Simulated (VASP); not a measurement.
The system is TiSO.

```
CELL_PARAMETERS angstrom
3.14807 0.00000 0.00000
-1.57404 2.72631 0.00000
0.00000 0.00000 5.99741
ATOMIC_POSITIONS crystal
Ti 0.33333 0.66667 0.98562
O 0.66667 0.33333 0.23048
S 0.00000 0.00000 0.78390
```

The cell comes from a database or a generator and needn't be the stable form of this composition.

The cell isn't the ideal one: Se -> O on all its sites, in the parent's cell.

| Property | Result |
| --- | --- |
| Program | VASP 6.6.1 |
| Task | relaxation of cell and atoms |
| Functional | PBE |
| Potentials or basis | VASP PAW PBE potentials, release 64 (Ti_sv, O, S) |
| Cutoff | 600 eV |
| k mesh | 9 × 9 × 4 |
| Occupations | gaussian, width 0.1 eV |
| Spin | no spin polarisation |

At the start: pressure 6.4 GPa; volume 17.16 Å³/atom.

Q: Where does the relaxation end?

A: Over 21 steps the energy falls by 892.6 meV/atom and the volume is 17.41 Å³/atom (+1.5 %); space group P3m1 (No. 156, to 0.05 Å).

The path:
```csv
step,energy change (eV),largest force (eV/Å),pressure (GPa),volume (Å³)
1,0.0000,8.8150,6.36,51.47
2,-2.0580,2.4156,-16.20,56.54
3,-2.1914,2.3295,-14.29,55.39
4,-2.3477,2.3537,14.86,44.85
5,-2.6568,0.5917,-1.63,49.17
6,-2.6570,0.6268,-1.28,49.05
7,-2.6674,0.3082,0.65,48.58
8,-2.6703,0.0534,0.00,48.73
9,-2.6707,0.0391,0.24,48.72
10,-2.6711,0.0348,0.66,48.72
11,-2.6712,0.0371,0.63,48.76
12,-2.6718,0.0444,0.54,48.88
13,-2.6727,0.0702,0.37,49.14
14,-2.6739,0.1295,0.05,49.64
15,-2.6743,0.2424,-0.52,50.65
16,-2.6745,0.1930,-0.28,50.22
17,-2.6750,0.1707,-0.23,50.33
18,-2.6762,0.1014,-0.09,50.68
19,-2.6770,0.1215,0.22,51.36
20,-2.6775,0.0944,0.14,51.63
21,-2.6779,0.0358,-0.04,52.22
```

Final structure:
```
CELL_PARAMETERS angstrom
3.18140 0.00000 0.00000
-1.59070 2.75517 0.00000
0.00000 0.00000 5.95768
ATOMIC_POSITIONS crystal
Ti 0.33333 0.66667 0.04541
O 0.66667 0.33333 0.17607
S 0.00000 0.00000 0.77852
```

Caveat: this functional lacks dispersion, which binds the layers, so the pressure and a relaxed spacing across them are unreliable.

Timing: the PBE cell relaxation behind this (3 atoms in its input) took 14 min of wall time on one MPI rank of Intel Xeon Platinum 8259CL (Skylake/Cascade Lake). The command was `mpirun -np 1 vasp_std > vasp.out`. The host was shared, so the time is rough.
